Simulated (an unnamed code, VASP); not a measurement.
# Ca7F16 (V_Ca): VASP beside the unnamed code, part 2 of 2

Aim: how closely do two programs agree when they are given the same cell, functional and k mesh? The cell is taken from a series of runs on this material, whose earlier steps may have relaxed, scaled, displaced or heated it; both programs get it as it stands.

VASP 6.6.1 and the unnamed code.

So far: The structure; the unnamed code: single point, PBE0.

### Step 3. VASP: single point, PBE0

Level of this step: PBE0; plane waves and PAW (Ca_sv, F) (VASP).

The same cell, functional and mesh now go to VASP, with its own data sets.

Lines of VASP's logs that name or quote its potential files are left out.

The run reads the wave functions of an earlier VASP run, which isn't shown here.

INCAR

```
SYSTEM = Ca7F16
PREC = Accurate
ENCUT = 520
EDIFF = 1E-06
NELM = 100
ISMEAR = 0
SIGMA = 0.01
LREAL = Auto
ALGO = Normal
LHFCALC = .TRUE.
AEXX = 0.25
GGA = PE
LASPH = .TRUE.
NELECT = 184
NBANDS = 115
PRECFOCK = Fast
LORBIT = 11
LWAVE = .FALSE.
LCHARG = .FALSE.
ISIF = 2
```

POSCAR

```
Ca7F16
1.0
    0.0000000000      5.4208156114      5.4208156114
    5.4208156114      0.0000000000      5.4208156114
    5.4208156114      5.4208156114      0.0000000000
Ca F
7 16
Direct
    0.0007450089      0.9999644444      0.9987188358
    0.0007706266      0.9998843149      0.4988312554
    0.0008356264      0.4997679492      0.9987854985
    0.0007129917      0.5000301101      0.4986695457
    0.5008226483      0.9997911110      0.9987640418
    0.5007647479      0.0000800728      0.4985857455
    0.5007246673      0.5000009947      0.9984877067
    0.3636949276      0.3633529083      0.3616648611
    0.1217088676      0.1216083560      0.1199513513
    0.3642010147      0.3628027442      0.9091683550
    0.1223642809      0.1208755612      0.6348975540
    0.3639411162      0.9103962469      0.3616540875
    0.1219558473      0.6361305953      0.1195570769
    0.3644158892      0.8786360002      0.8777969267
    0.0902063395      0.6367714740      0.6357907360
    0.9113390491      0.3630418979      0.3620807007
    0.6369041878      0.1211499453      0.1203545713
    0.8794796408      0.3636317076      0.8770536452
    0.6375966947      0.0892109486      0.6354245424
    0.8799383819      0.8783893665      0.3623742428
    0.6379071588      0.6364954632      0.0879396155
    0.8791128638      0.8790497126      0.8774896893
    0.6374870735      0.6371396235      0.6353970083
```

KPOINTS

```
Automatic mesh
0
Gamma
1 1 1
0 0 0
```

PAW data sets: Ca_sv and F (PBE family, release 64).

The run is started by

```console
$ export OMP_NUM_THREADS=3
$ mpirun -np 1 vasp_gam
```

Numbers of over 12 decimals in the logs are rounded to 6 here.

Log:

```text
[banner, memory and clock lines left out]
running    1 mpi-ranks, on    1 nodes
 distrk:  each k-point on    1 cores,    1 groups
 distr:  one band on    1 cores,    1 groups
 Offloading initialized ...    1 GPUs detected
 POSCAR found type information on POSCAR CaF
 POSCAR found :  2 types and      23 ions
 LDA part: xc-table for (Slater+PW92), standard interpolation
 found WAVECAR, reading the header
 POSCAR, INCAR and KPOINTS ok, starting setup
 FFT: planning ... GRIDC
 FFT: planning ... GRID_SOFT
 FFT: planning ... GRID
 reading WAVECAR
 the WAVECAR file was read successfully
 initial charge from wavefunction
 entering main loop
       N       E                     dE             d eps       ncg     rms          rms(c)
DAV:   1    -0.158886087511E+03   -0.15889E+03   -0.44500E+00   300   0.890E+00    0.137E+00
DAV:   2    -0.158918099222E+03   -0.32012E-01   -0.32777E-01   276   0.226E+00    0.918E-01
DAV:   3    -0.158892756989E+03    0.25342E-01   -0.79634E-02   308   0.106E+00    0.540E-01
DAV:   4    -0.158890745989E+03    0.20110E-02   -0.15193E-02   324   0.400E-01    0.386E-01
DAV:   5    -0.158889377961E+03    0.13680E-02   -0.20157E-03   324   0.166E-01    0.212E-01
DAV:   6    -0.158888916399E+03    0.46156E-03   -0.55965E-04   292   0.929E-02    0.108E-01
DAV:   7    -0.158888783383E+03    0.13302E-03   -0.93937E-05   308   0.428E-02    0.615E-02
DAV:   8    -0.158888741030E+03    0.42353E-04   -0.38996E-05   332   0.235E-02    0.380E-02
DAV:   9    -0.158888731326E+03    0.97039E-05   -0.14026E-05   289   0.143E-02    0.234E-02
DAV:  10    -0.158888730225E+03    0.11006E-05   -0.43465E-06   249   0.836E-03    0.140E-02
DAV:  11    -0.158888731009E+03   -0.78411E-06   -0.13044E-06   180   0.530E-03
   1 F= -.15888873E+03 E0= -.15888873E+03  d E =-.321877E-34
```

OUTCAR, selected parts (step 3):

```text
NELECT = 184

 ion  position               nearest neighbor table
   1  0.001  1.000  0.999-  20 2.28  18 2.28  14 2.28  22 2.28  11 2.28  13 2.28   9 2.28  17 2.28

  LATTYP: Found a face centered cubic cell.
 ALAT       =    10.8416312228

 Subroutine GETGRP returns: Found  1 space group operations
 (whereof  1 operations were pure point group operations)

The static configuration has the point symmetry C_1 .

 Found      1 irreducible k-points:

   k-points           NKPTS =      1   k-points in BZ     NKDIM =      1   number of bands    NBANDS=    115

   dimension x,y,z NGX =    60 NGY =   60 NGZ =   60
   dimension x,y,z NGXF=   120 NGYF=  120 NGZF=  120

   ENCUT  =  520.0 eV  38.22 Ry    6.18 a.u.  14.25 14.25 14.25*2*pi/ulx,y,z

 k-points in reciprocal lattice and weights: Automatic mesh
   0.00000000  0.00000000  0.00000000       1.000

  exchange ACFDT corr.  =         0.00000000  see jH, gK, PRB 81, 115126

 average (electrostatic) potential at core
       1 -40.8772       2 -41.0135       3 -41.0127       4 -41.0129       5 -41.0126
       6 -41.0124       7 -41.0122       8 -69.2780       9 -69.8949      10 -69.2788
      11 -69.8940      12 -69.2779      13 -69.8943      14 -69.8942      15 -69.2786
      16 -69.2789      17 -69.8942      18 -69.8944      19 -69.2798      20 -69.8954
      21 -69.2785      22 -69.8943      23 -69.2802

 E-fermi :  -3.2172

 k-point     1 :       0.0000    0.0000    0.0000
  band No.  band energies     occupation
    ...
     88      -3.5809      2.00000
     89      -3.5808      2.00000
     90      -3.4803      2.00000
     91      -3.4803      2.00000
     92      -3.3034      2.00000
     93       6.8232      0.00000
     94       7.8553      0.00000
     95       7.8555      0.00000
     96       8.3850      0.00000
     97       9.2241      0.00000
    ...

  Total       19.0256156     19.0190074     19.0212382     -0.0544878     -0.0561725     -0.0555164
  in kB       95.6809324     95.6476994     95.6589182     -0.2740221     -0.2824950     -0.2791955
  external PRESSURE =      95.6625166 kB  Pullay stress =       0.0000000 kB

  energy-cutoff  :      520.00
  volume of cell :      318.58
      direct lattice vectors                 reciprocal lattice vectors
     0.000000000  5.420815611  5.420815611    -0.092237043  0.092237043  0.092237043
     5.420815611  0.000000000  5.420815611     0.092237043 -0.092237043  0.092237043
     5.420815611  5.420815611  0.000000000     0.092237043  0.092237043 -0.092237043

 POSITION                                       TOTAL-FORCE (eV/Angst)
 -----------------------------------------------------------------------------------
     10.83449      5.41791      5.42466        -0.002604     -0.001850     -0.000418
      8.12426      2.70825      5.42437        -0.002828     -0.002665      0.001666
      8.12338      5.41876      2.71368        -0.000204     -0.003822      0.002368
      5.41377      2.70706      2.71444        -0.001974      0.002190      0.001470
     10.83380      8.12898      8.13455        -0.002813     -0.003032     -0.000377
      2.70318      5.41729      2.71499        -0.001119     -0.002805     -0.003369
      8.12303      8.12695      5.42475         0.000308      0.003371     -0.000654
      3.93019      3.93204      3.94119         0.045065      0.045483      0.044153
      1.30945      1.31000      1.31898        -0.002061      0.005522      0.001007
      6.89512      6.90270      3.94095        -0.040037     -0.044965      0.042652
      4.09691      4.10498      1.31856        -0.001007     -0.004286      0.002312
      6.89555      3.93332      6.90795        -0.038976      0.045213     -0.043858
      4.09644      1.30920      4.10945        -0.000194      0.005474     -0.001985
      9.52130      6.73381      6.73836        -0.004019      0.001802      0.004238
      6.89833      3.93550      3.94081        -0.042965      0.041748      0.039932
      3.93076      6.90297      6.90818         0.043396     -0.045988     -0.045049
      1.30915      4.10496      4.10927        -0.002057     -0.006087      0.000243
      6.72553      9.52184      6.73868         0.006213     -0.000889      0.004496
      3.92812      6.90081      3.93989         0.046409     -0.040906      0.045722
      6.72595      6.73435      9.53157         0.004426      0.002602     -0.003119
      3.92703      3.93468      6.90830         0.045741      0.044815     -0.043389
      9.52188      9.52222      9.53068        -0.005268      0.000129     -0.001830
      6.89819      6.90007      6.90952        -0.043431     -0.041053     -0.046213
 -----------------------------------------------------------------------------------
    total drift:                                0.014834      0.005820     -0.008272

  FREE ENERGIE OF THE ION-ELECTRON SYSTEM (eV)
  ---------------------------------------------------
  free  energy   TOTEN  =      -158.8887310094 eV

  energy  without entropy=     -158.8887310094  energy(sigma->0) =     -158.88873101

 total charge
# of ion       s       p       d       tot
------------------------------------------
    1        2.029   5.900   0.246   8.174
    2        2.022   5.887   0.214   8.123
    3        2.022   5.887   0.214   8.123
    4        2.022   5.887   0.214   8.123
    5        2.022   5.887   0.214   8.123
    6        2.022   5.887   0.214   8.123
    7        2.022   5.887   0.214   8.123
    8        1.742   4.436   0.000   6.179
    9        1.743   4.447   0.000   6.190
   10        1.742   4.436   0.000   6.179
   11        1.743   4.447   0.000   6.190
   12        1.742   4.436   0.000   6.179
   13        1.743   4.447   0.000   6.190
   14        1.743   4.447   0.000   6.190
   15        1.742   4.436   0.000   6.179
   16        1.742   4.436   0.000   6.179
   17        1.743   4.447   0.000   6.190
   18        1.743   4.447   0.000   6.190
   19        1.742   4.436   0.000   6.179
   20        1.743   4.447   0.000   6.190
   21        1.742   4.436   0.000   6.179
   22        1.743   4.447   0.000   6.190
   23        1.742   4.436   0.000   6.179
--------------------------------------------------
tot         42.046 112.291   1.529 155.866
```

The k-mesh is coarse for unscreened exact exchange, which converges slowly with it.

### Step 4. Differences

Known differences besides the potentials themselves: exact exchange at q = 0 is treated differently, which shows on coarse meshes; VASP keeps PBE cores, the unnamed code makes them for the functional; fixed occupations in the unnamed code, narrow Gaussian smearing in VASP; the cutoff is 420 eV in the unnamed code and 520 eV in VASP (PREC = Accurate, projectors in real space); VASP takes a coarser grid for exact exchange (PRECFOCK = Fast). Total energies have different zeros and are not compared.

Compared:

```tsv
quantity	unnamed code	VASP	difference
gap on the k mesh (eV)	10.096	10.127	-0.031
```

Forces on 7 of the 23 atoms, those with the largest forces and the largest differences (eV/Å; atoms numbered as in POSCAR):

```tsv
atom	unnamed code x, y, z	VASP x, y, z
F8	0.028, 0.029, 0.027	0.045, 0.045, 0.044
F10	-0.026, -0.029, 0.028	-0.040, -0.045, 0.043
F12	-0.024, 0.029, -0.028	-0.039, 0.045, -0.044
F16	0.027, -0.029, -0.029	0.043, -0.046, -0.045
F19	0.029, -0.026, 0.029	0.046, -0.041, 0.046
F21	0.030, 0.027, -0.026	0.046, 0.045, -0.043
F23	-0.028, -0.026, -0.029	-0.043, -0.041, -0.046
```

The forces differ by 11 meV/Å r.m.s., which is 41.0 % of the r.m.s. force of 0.026 eV/Å (both taken over all components). A gap on the mesh is an upper bound, since the band edges may lie between its points. The cell carries a charge of -2 e against a uniform background, so its pressure also hangs on how the neutralising background is counted, and in a defect's cell a gap may be the spacing between its levels.

### Step 5. Outcome

```yaml
difference_in_gap_on_the_k_mesh_single_point_pbe0: -0.031 eV
r_m_s_force_difference_single_point_pbe0: 11 meV/Å
```

What this shows: The r.m.s. force difference is 11 meV/Å (single point, PBE0), within the 12 meV/Å picked in this series as the mark of a large difference. Such differences can come from data sets, numerical settings and the points named under the comparisons, not from the functional's error against experiment.

[Lines on the potential files, build, host, timing and source positions are cut from VASP's logs without a mark.]

[Logs are printed without paths, hosts, clocks, repeated set-up lines and the standing remarks that a program may print on its own settings, such as how far it seeks lower states.]

[Hosts, paths, dates, database ids (printed as entryN), source tags and the programs' standing remarks are cut or masked in the printed files.]

[VASP runs that did not converge can be left out without a line of their own.]
